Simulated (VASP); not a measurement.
# TiPd (P4/mmm) in VASP: a series of runs

The runs below take TiPd through single point, with PBEsol.

Everything below comes from runs of VASP 6.6.1. Logs are shortened: lines on timing, memory, paths and dates and some standing lists are left out, and cuts for length are marked.

## Step 1: The cell of the first run

The structure is tetragonal, space group P4/mmm (No. 123). Conventional cell: a = 2.914 Å, b = 2.914 Å, c = 3.788 Å, α = 90.00°, β = 90.00°, γ = 90.00°. Ti (site symmetry 4/mmm) has 8 Pd at 2.80 Å and 6 Ti at 2.91 to 3.79 Å within 3.8 Å. Pd (site symmetry 4/mmm) has 8 Ti at 2.80 Å and 6 Pd at 2.91 to 3.79 Å within 3.8 Å.

## Step 2: Single point, PBEsol

File INCAR:

```
ALGO = Fast ; EDIFF = 1E-7
ENCUT = 520 ; GGA = PS
ISIF = 2 ; ISMEAR = 0
LASPH = True ; LCHARG = False
LREAL = False ; LWAVE = False
NBANDS = 18 ; NELM = 80
PREC = Accurate ; SIGMA = 0.15
```

File KPOINTS:

```
k-points
0
Gamma
  16 16 16
```

File POSCAR:

```
TiPd
1.0
    2.9137078401      0.0000000000      0.0000000000
    0.0000000000      2.9137078401      0.0000000000
    0.0000000000      0.0000000000      3.7878201921
Ti Pd
1 1
Direct
    0.5000000000      0.5000000000      0.5000000000
    0.0000000000      0.0000000000      0.0000000000
```

Potentials or basis: VASP PAW PBE potentials, release 64 (Ti_sv, Pd).

The run is started by

```bash
$ cat potpaw_PBE.64/Ti_sv/POTCAR potpaw_PBE.64/Pd/POTCAR > POTCAR
$ mpirun -np 1 vasp_std > vasp.out
```

OUTCAR:

```text
EDIFF = 1E-7
   ENCUT = 520
   GGA = PS
   ISIF = 2
   ISMEAR = 0
   LASPH = True
   LREAL = False
   NELM = 80
   PREC = Accurate

 ion  position               nearest neighbor table
   1  0.500  0.500  0.500-   2 2.80   2 2.80   2 2.80   2 2.80   2 2.80   2 2.80   2 2.80   2 2.80

   2  0.000  0.000  0.000-   1 2.80   1 2.80   1 2.80   1 2.80   1 2.80   1 2.80   1 2.80   1 2.80

  LATTYP: Found a simple tetragonal cell.
 ALAT       =     2.9137078401
 C/A-ratio  =     1.3000000000

  Lattice vectors:

 A1 = (   2.9137078401,   0.0000000000,   0.0000000000)
 A2 = (   0.0000000000,   2.9137078401,   0.0000000000)
 A3 = (   0.0000000000,   0.0000000000,   3.7878201921)

Analysis of symmetry for initial positions (statically):
=====================================================================
 Subroutine PRICEL returns:
 Original cell was already a primitive cell.

 Routine SETGRP: Setting up the symmetry group for a
 simple tetragonal supercell.

 Subroutine GETGRP returns: Found 16 space group operations
 (whereof 16 operations were pure point group operations)
 out of a pool of 16 trial point group operations.

The static configuration has the point symmetry D_4h.

Analysis of symmetry for dynamics (positions and initial velocities):
=====================================================================
 Subroutine PRICEL returns:
 Original cell was already a primitive cell.

 Routine SETGRP: Setting up the symmetry group for a
 simple tetragonal supercell.

 Subroutine GETGRP returns: Found 16 space group operations
 (whereof 16 operations were pure point group operations)
 out of a pool of 16 trial point group operations.

The dynamic configuration has the point symmetry D_4h.

 Subroutine INISYM returns: Found 16 space group operations
 (whereof 16 operations are pure point group operations),
 and found     1 'primitive' translations

----------------------------------------------------------------------------------------

                                     Primitive cell

  volume of cell :      32.1574

  direct lattice vectors                    reciprocal lattice vectors
     2.913707840  0.000000000  0.000000000     0.343205309  0.000000000  0.000000000
     0.000000000  2.913707840  0.000000000     0.000000000  0.343205309  0.000000000
     0.000000000  0.000000000  3.787820192     0.000000000  0.000000000  0.264004084

  length of vectors
     2.913707840  2.913707840  3.787820192     0.343205309  0.343205309  0.264004084

  position of ions in fractional coordinates (direct lattice)
     0.500000000  0.500000000  0.500000000
     0.000000000  0.000000000  0.000000000

  ion indices of the primitive-cell ions
   primitive index   ion index
                 1           1
                 2           2

----------------------------------------------------------------------------------------

 KPOINTS: k-points

Automatic generation of k-mesh.
 Grid dimensions read from file:
 generate k-points for:   16   16   16

 Generating k-lattice:

  Cartesian coordinates                     Fractional coordinates (reciprocal lattice)
     0.021450332  0.000000000  0.000000000     0.062500000  0.000000000  0.000000000
     0.000000000  0.021450332  0.000000000     0.000000000  0.062500000  0.000000000
     0.000000000  0.000000000  0.016500255     0.000000000  0.000000000  0.062500000

  Length of vectors
     0.021450332  0.021450332  0.016500255

  Shift w.r.t. Gamma in fractional coordinates (k-lattice)
     0.000000000  0.000000000  0.000000000

 Subroutine IBZKPT returns following result:
 ===========================================

 Found    405 irreducible k-points:

 Following reciprocal coordinates:
            Coordinates               Weight
  0.000000  0.000000  0.000000      1.000000
  0.062500  0.000000  0.000000      4.000000
  0.125000  0.000000  0.000000      4.000000
  0.187500  0.000000  0.000000      4.000000
  0.250000  0.000000  0.000000      4.000000
  0.312500  0.000000  0.000000      4.000000
[... 16 lines left out ...]
  0.437500  0.125000  0.000000      8.000000
  0.500000  0.125000  0.000000      4.000000
 [... further k-points ...]
   k-points           NKPTS =    405   k-points in BZ     NKDIM =    405   number of bands    NBANDS=     18
   number of dos      NEDOS =    301   number of ions     NIONS =      2
   total plane-waves  NPLWV =  16128
   dimension x,y,z NGX =    24 NGY =   24 NGZ =   28
   dimension x,y,z NGXF=    48 NGYF=   48 NGZF=   56
   ions per type =               1   1
   NGX,Y,Z   is equivalent  to a cutoff of  13.69, 13.69, 12.29 a.u.
   NGXF,Y,Z  is equivalent  to a cutoff of  27.39, 27.39, 24.58 a.u.
 SYSTEM =  unknown system
   PREC   = accura    normal or accurate (medium, high low for compatibility)
   ISTART =      0    job   : 0-new  1-cont  2-samecut
   ICHARG =      2    charge: 1-file 2-atom 10-const
   ISPIN  =      1    spin polarized calculation?
   LNONCOLLINEAR =      F non collinear calculations
   LSORBIT =      F    spin-orbit coupling
   LASPH  =      T    aspherical Exc in radial PAW
   ENCUT  =  520.0 eV  38.22 Ry    6.18 a.u.   5.42  5.42  7.04*2*pi/ulx,y,z
   NELM   =     80;   NELMIN=  2; NELMDL= -5     # of ELM steps
   EDIFF  = 0.1E-06   stopping-criterion for ELM
   LREAL  =      F    real-space projection
   EDIFFG = 0.1E-05   stopping-criterion for IOM
   NSW    =      0    number of steps for IOM
   IBRION =     -1    ionic relax: 0-MD 1-quasi-New 2-CG
   NFREE  =      0    steps in history (QN), initial steepest desc. (CG)
   ISIF   =      2    stress and relaxation
   ISYM   =      2    0-nonsym 1-usesym 2-fastsym
   POTIM  = 0.5000    time-step for ionic-motion
   TEBEG  =    0.0;   TEEND  =   0.0 temperature during run
   PSTRESS=    0.0 pullay stress
   NELECT =      22.0000    total number of electrons
   NUPDOWN=      -1.0000    fix difference up-down
   EMIN   =  10.00;   EMAX   =-10.00  energy-range for DOS
   EFERMI =   0.00;   METHOD = LEGACY
   ISMEAR =     0;   SIGMA  =   0.15  broadening in eV -4-tet -1-fermi 0-gaus
   EFERMI_NEDOS =   21; number of points for ismear=-14 and -15
   IALGO  =     68    algorithm
   IMIX   =      4    mixing-type and parameters
     AMIX     =   0.40;   BMIX     =  1.00
     AMIX_MAG =   1.60;   BMIX_MAG =  1.00
  volume/ion in A,a.u.               =      16.08       108.50
  Fermi-wavevector in a.u.,A,eV,Ry     =   1.442520  2.725968 28.311885  2.080865
  Thomas-Fermi vector in A             =   2.561031
   LORBIT       =      0    0 simple, 1 ext, 2 COOP (PROOUT), +10 PAW based schemes
   GGA     = PS    functional components
   LHFCALC =     F    Hartree Fock is set to
   AEXX    =    0.0000 exact exchange contribution
   IVDW    =     0    specifies the selected vdW correction
   LEPSILON=     F    determine dielectric tensor
   LRPA    =     F    only Hartree local field effects (RPA)
 non-spin polarized calculation
 RMM-DIIS sequential band-by-band and
 Gauss-broadening in eV      SIGMA  =   0.15
  energy-cutoff  :      520.00
  volume of cell :       32.16
 maximum number of plane-waves:       894
 NGX is ok and might be reduce to    24
   NGX = 11   NGY = 11   NGZ = 15

 number of electron      22.0000005 magnetization

 Free energy of the ion-electron system (eV)
  ---------------------------------------------------
  ext. energy  EPLUGINS =         0.00000000
  ---------------------------------------------------
  free energy    TOTEN  =       -15.34481245 eV

  energy without entropy =      -15.31460071  energy(sigma->0) =      -15.32970658

 E-fermi :   9.2977     XC(G=0): -12.4431

 val. band max:        9.2973671667   @ k =   0.5000   0.1250   0.0625
 cond. band min:       9.3002808051   @ k =   0.2500   0.0625   0.4375
 fundamental gap:      0.0029136384
 Fermi energy:         9.2976615470

 k-point     1 :       0.0000    0.0000    0.0000
  band No.  band energies     occupation
      1     -47.6907      2.00000
      2     -24.0752      2.00000
      3     -23.8079      2.00000
      4     -23.8079      2.00000
      5       2.1487      2.00000
      6       4.2235      2.00000
[... 10 lines left out ...]
     17      20.1706      0.00000
     18      20.1750      0.00000

 k-point     2 :       0.0625    0.0000    0.0000
  band No.  band energies     occupation
      1     -47.6891      2.00000
      2     -24.0740      2.00000
      3     -23.8218      2.00000
      4     -23.8068      2.00000
      5       2.2335      2.00000
      6       4.2676      2.00000
[... 10 lines left out ...]
     17      19.7151      0.00000
     18      20.3485      0.00000

 k-point     3 :       0.1250    0.0000    0.0000
  band No.  band energies     occupation
      1     -47.6847      2.00000
      2     -24.0706      2.00000
      3     -23.8611      2.00000
      4     -23.8036      2.00000
      5       2.4820      2.00000
      6       4.3802      2.00000
[... 10 lines left out ...]
     17      18.6209      0.00000
     18      20.8483      0.00000

 k-point     4 :       0.1875    0.0000    0.0000
  band No.  band energies     occupation
      1     -47.6781      2.00000
      2     -24.0654      2.00000
      3     -23.9197      2.00000
      4     -23.7989      2.00000
      5       2.8754      2.00000
      6       4.5299      2.00000
[... 10 lines left out ...]
     17      17.3104      0.00000
     18      20.5577      0.00000

 k-point     5 :       0.2500    0.0000    0.0000
  band No.  band energies     occupation
      1     -47.6703      2.00000
      2     -24.0593      2.00000
      3     -23.9881      2.00000
      4     -23.7932      2.00000
      5       3.3775      2.00000
      6       4.7068      2.00000
[... 10 lines left out ...]
     17      16.5288      0.00000
     18      20.5051      0.00000

 k-point     6 :       0.3125    0.0000    0.0000
  band No.  band energies     occupation
      1     -47.6625      2.00000
      2     -24.0559      2.00000
      3     -24.0532      2.00000
      4     -23.7876      2.00000
      5       3.9230      2.00000
      6       4.9059      2.00000
[... 10 lines left out ...]
     17      17.7202      0.00000
     18      20.5450      0.00000

 k-point     7 :       0.3750    0.0000    0.0000
  band No.  band energies     occupation
      1     -47.6559      2.00000
      2     -24.1130      2.00000
      3     -24.0480      2.00000
      4     -23.7828      2.00000
      5       4.4040      2.00000
      6       5.1207      2.00000
[... 10 lines left out ...]
     17      18.9576      0.00000
     18      20.7023      0.00000

 k-point     8 :       0.4375    0.0000    0.0000
  band No.  band energies     occupation
      1     -47.6514      2.00000
      2     -24.1509      2.00000
      3     -24.0445      2.00000
      4     -23.7796      2.00000
      5       4.7033      2.00000
      6       5.3200      2.00000
[... 10 lines left out ...]
     17      20.2180      0.00000
     18      21.1659      0.00000
[... 229 lines left out ...]
     17      17.7929      0.00000
     18      19.8471      0.00000

 k-point    20 :       0.2500    0.1250    0.0000
  band No.  band energies     occupation
      1     -47.6645      2.00000
      2     -24.0540      2.00000
      3     -23.9823      2.00000
      4     -23.8446      2.00000
      5       3.6512      2.00000
      6       4.8750      2.00000
[... 10 lines left out ...]
     17      16.9034      0.00000
     18      20.5329      0.00000

 k-point    21 :       0.3125    0.1250    0.0000
  band No.  band energies     occupation
      1     -47.6568      2.00000
      2     -24.0494      2.00000
      3     -24.0476      2.00000
      4     -23.8384      2.00000
      5       4.1547      2.00000
      6       5.0461      2.00000
[... 10 lines left out ...]
     17      17.9830      0.00000
     18      20.5187      0.00000

 k-point    22 :       0.3750    0.1250    0.0000
  band No.  band energies     occupation
      1     -47.6502      2.00000
      2     -24.1059      2.00000
      3     -24.0422      2.00000
      4     -23.8331      2.00000
      5       4.6116      2.00000
      6       5.2070      2.00000
[... 10 lines left out ...]
     17      19.1383      0.00000
     18      20.6836      0.00000

 k-point    23 :       0.4375    0.1250    0.0000
  band No.  band energies     occupation
      1     -47.6458      2.00000
      2     -24.1435      2.00000
      3     -24.0386      2.00000
      4     -23.8295      2.00000
      5       4.9527      2.00000
      6       5.3113      2.00000
[... 10 lines left out ...]
     17      20.3358      0.00000
     18      21.0493      0.00000

 k-point    24 :       0.5000    0.1250    0.0000
  band No.  band energies     occupation
      1     -47.6443      2.00000
      2     -24.1566      2.00000
      3     -24.0373      2.00000
      4     -23.8283      2.00000
      5       5.0985      2.00000
      6       5.2756      2.00000
[... 10 lines left out ...]
     17      21.2285      0.00000
     18      21.3245      0.00000

 [... further k-points ...]

------------------------ aborting loop because EDIFF is reached ----------------------------------------

  FORCE on cell =-STRESS in cart. coord.  units (eV):
  Direction    XX          YY          ZZ          XY          YZ          ZX
  --------------------------------------------------------------------------------------
  -------------------------------------------------------------------------------------
  Total       -2.2562665     -2.2562665     -1.6396718      0.0000000      0.0000000      0.0000000
  in kB     -112.4137986   -112.4137986    -81.6932455      0.0000000      0.0000000      0.0000000
  external PRESSURE =    -102.1736143 kB  Pullay stress =       0.0000000 kB

 VOLUME and BASIS-vectors are now :
 -----------------------------------------------------------------------------
  energy-cutoff  :      520.00
  volume of cell :       32.16
      direct lattice vectors                 reciprocal lattice vectors
     2.913707840  0.000000000  0.000000000     0.343205309  0.000000000  0.000000000
     0.000000000  2.913707840  0.000000000     0.000000000  0.343205309  0.000000000
     0.000000000  0.000000000  3.787820192     0.000000000  0.000000000  0.264004084

 POSITION                                       TOTAL-FORCE (eV/Angst)
 -----------------------------------------------------------------------------------
      1.45685      1.45685      1.89391         0.000000      0.000000      0.000000
      0.00000      0.00000      0.00000         0.000000      0.000000      0.000000
 -----------------------------------------------------------------------------------
    total drift:                                0.000000      0.000000     -0.000000

  FREE ENERGIE OF THE ION-ELECTRON SYSTEM (eV)
  ---------------------------------------------------
  free  energy   TOTEN  =       -15.3448124535 eV

  energy  without entropy=      -15.3146007058  energy(sigma->0) =      -15.32970658
```

It took 7.7 min on 1 thread of Intel Xeon 8259CL, shared host; peak memory 0.35 GiB.

Results:

```
Free energy            : -15.3448 eV
Pressure               : -10.2 GPa
Band gap on the k mesh : zero (bands 11 and 12 overlap by 3.13 eV)
```

Stress tensor (GPa, compression positive):
```
-11.24   0.00   0.00
  0.00 -11.24   0.00
  0.00   0.00  -8.17
```

Caveat: the cell stands under tension; the PAW data sets were made with another functional, which shifts forces and pressure a little.

## Step 3: Single point, PBEsol

File INCAR:

```
ALGO = Fast
EDIFF = 1E-6
ENCUT = 520
GGA = PS
ISIF = 2
ISMEAR = 0
LASPH = T
LCHARG = F
LREAL = F
LWAVE = F
NBANDS = 18
NELM = 100
PREC = Accurate
SIGMA = 0.15
```

KPOINTS is that of step 2.

File POSCAR:

```
TiPd
1.0
    3.2696242382      0.0000000000      0.0000000000
    0.0000000000      3.2696242382      0.0000000000
    0.0000000000      0.0000000000      3.0080542991
Ti Pd
1 1
Direct
    0.5000000000      0.5000000000      0.5000000000
    0.0000000000      0.0000000000      0.0000000000
```

Potentials or basis: VASP PAW PBE potentials, release 64 (Ti_sv, Pd).

The run is started by

```bash
$ cat potpaw_PBE.64/Ti_sv/POTCAR potpaw_PBE.64/Pd/POTCAR > POTCAR
$ mpirun -np 1 vasp_std > vasp.out
```

Run time: 4 min. Hardware: 1 thread of Intel Xeon 8259CL, shared host; peak memory 0.34 GiB.

Results (log left out):

```
Free energy            : -15.2562 eV
Pressure               : -7.4 GPa
Band gap on the k mesh : zero (bands 11 and 12 overlap by 2.11 eV)
```

Stress tensor (GPa, compression positive):
```
-6.51  0.00  0.00
 0.00 -6.51  0.00
 0.00  0.00 -9.16
```

Levels at points of the mesh, in eV from the Fermi level:
| k point | band 9 | band 10 | band 11 | band 12 | band 13 | band 14 |
| --- | --- | --- | --- | --- | --- | --- |
| (0.00, 0.00, 0.00) | -2.82 | -2.82 | 0.16 | 0.70 | 2.12 | 2.19 |
| (0.50, 0.00, 0.00) | -3.02 | -2.51 | -0.90 | -0.90 | 0.21 | 0.84 |
| (0.50, 0.50, 0.00) | -2.10 | -1.16 | 0.10 | 0.10 | 0.42 | 2.05 |
| (0.00, 0.00, 0.50) | -3.18 | -2.73 | -0.67 | 0.14 | 0.14 | 0.17 |
| (0.50, 0.00, 0.50) | -1.91 | -0.40 | 0.64 | 0.76 | 1.06 | 2.06 |
| (0.50, 0.50, 0.50) | -1.74 | -1.74 | -1.72 | -1.47 | 2.15 | 2.54 |

Caveat: the cell stands under tension; the PAW data sets were made with another functional, which shifts forces and pressure a little.

(Continued in part 2 of 2.)
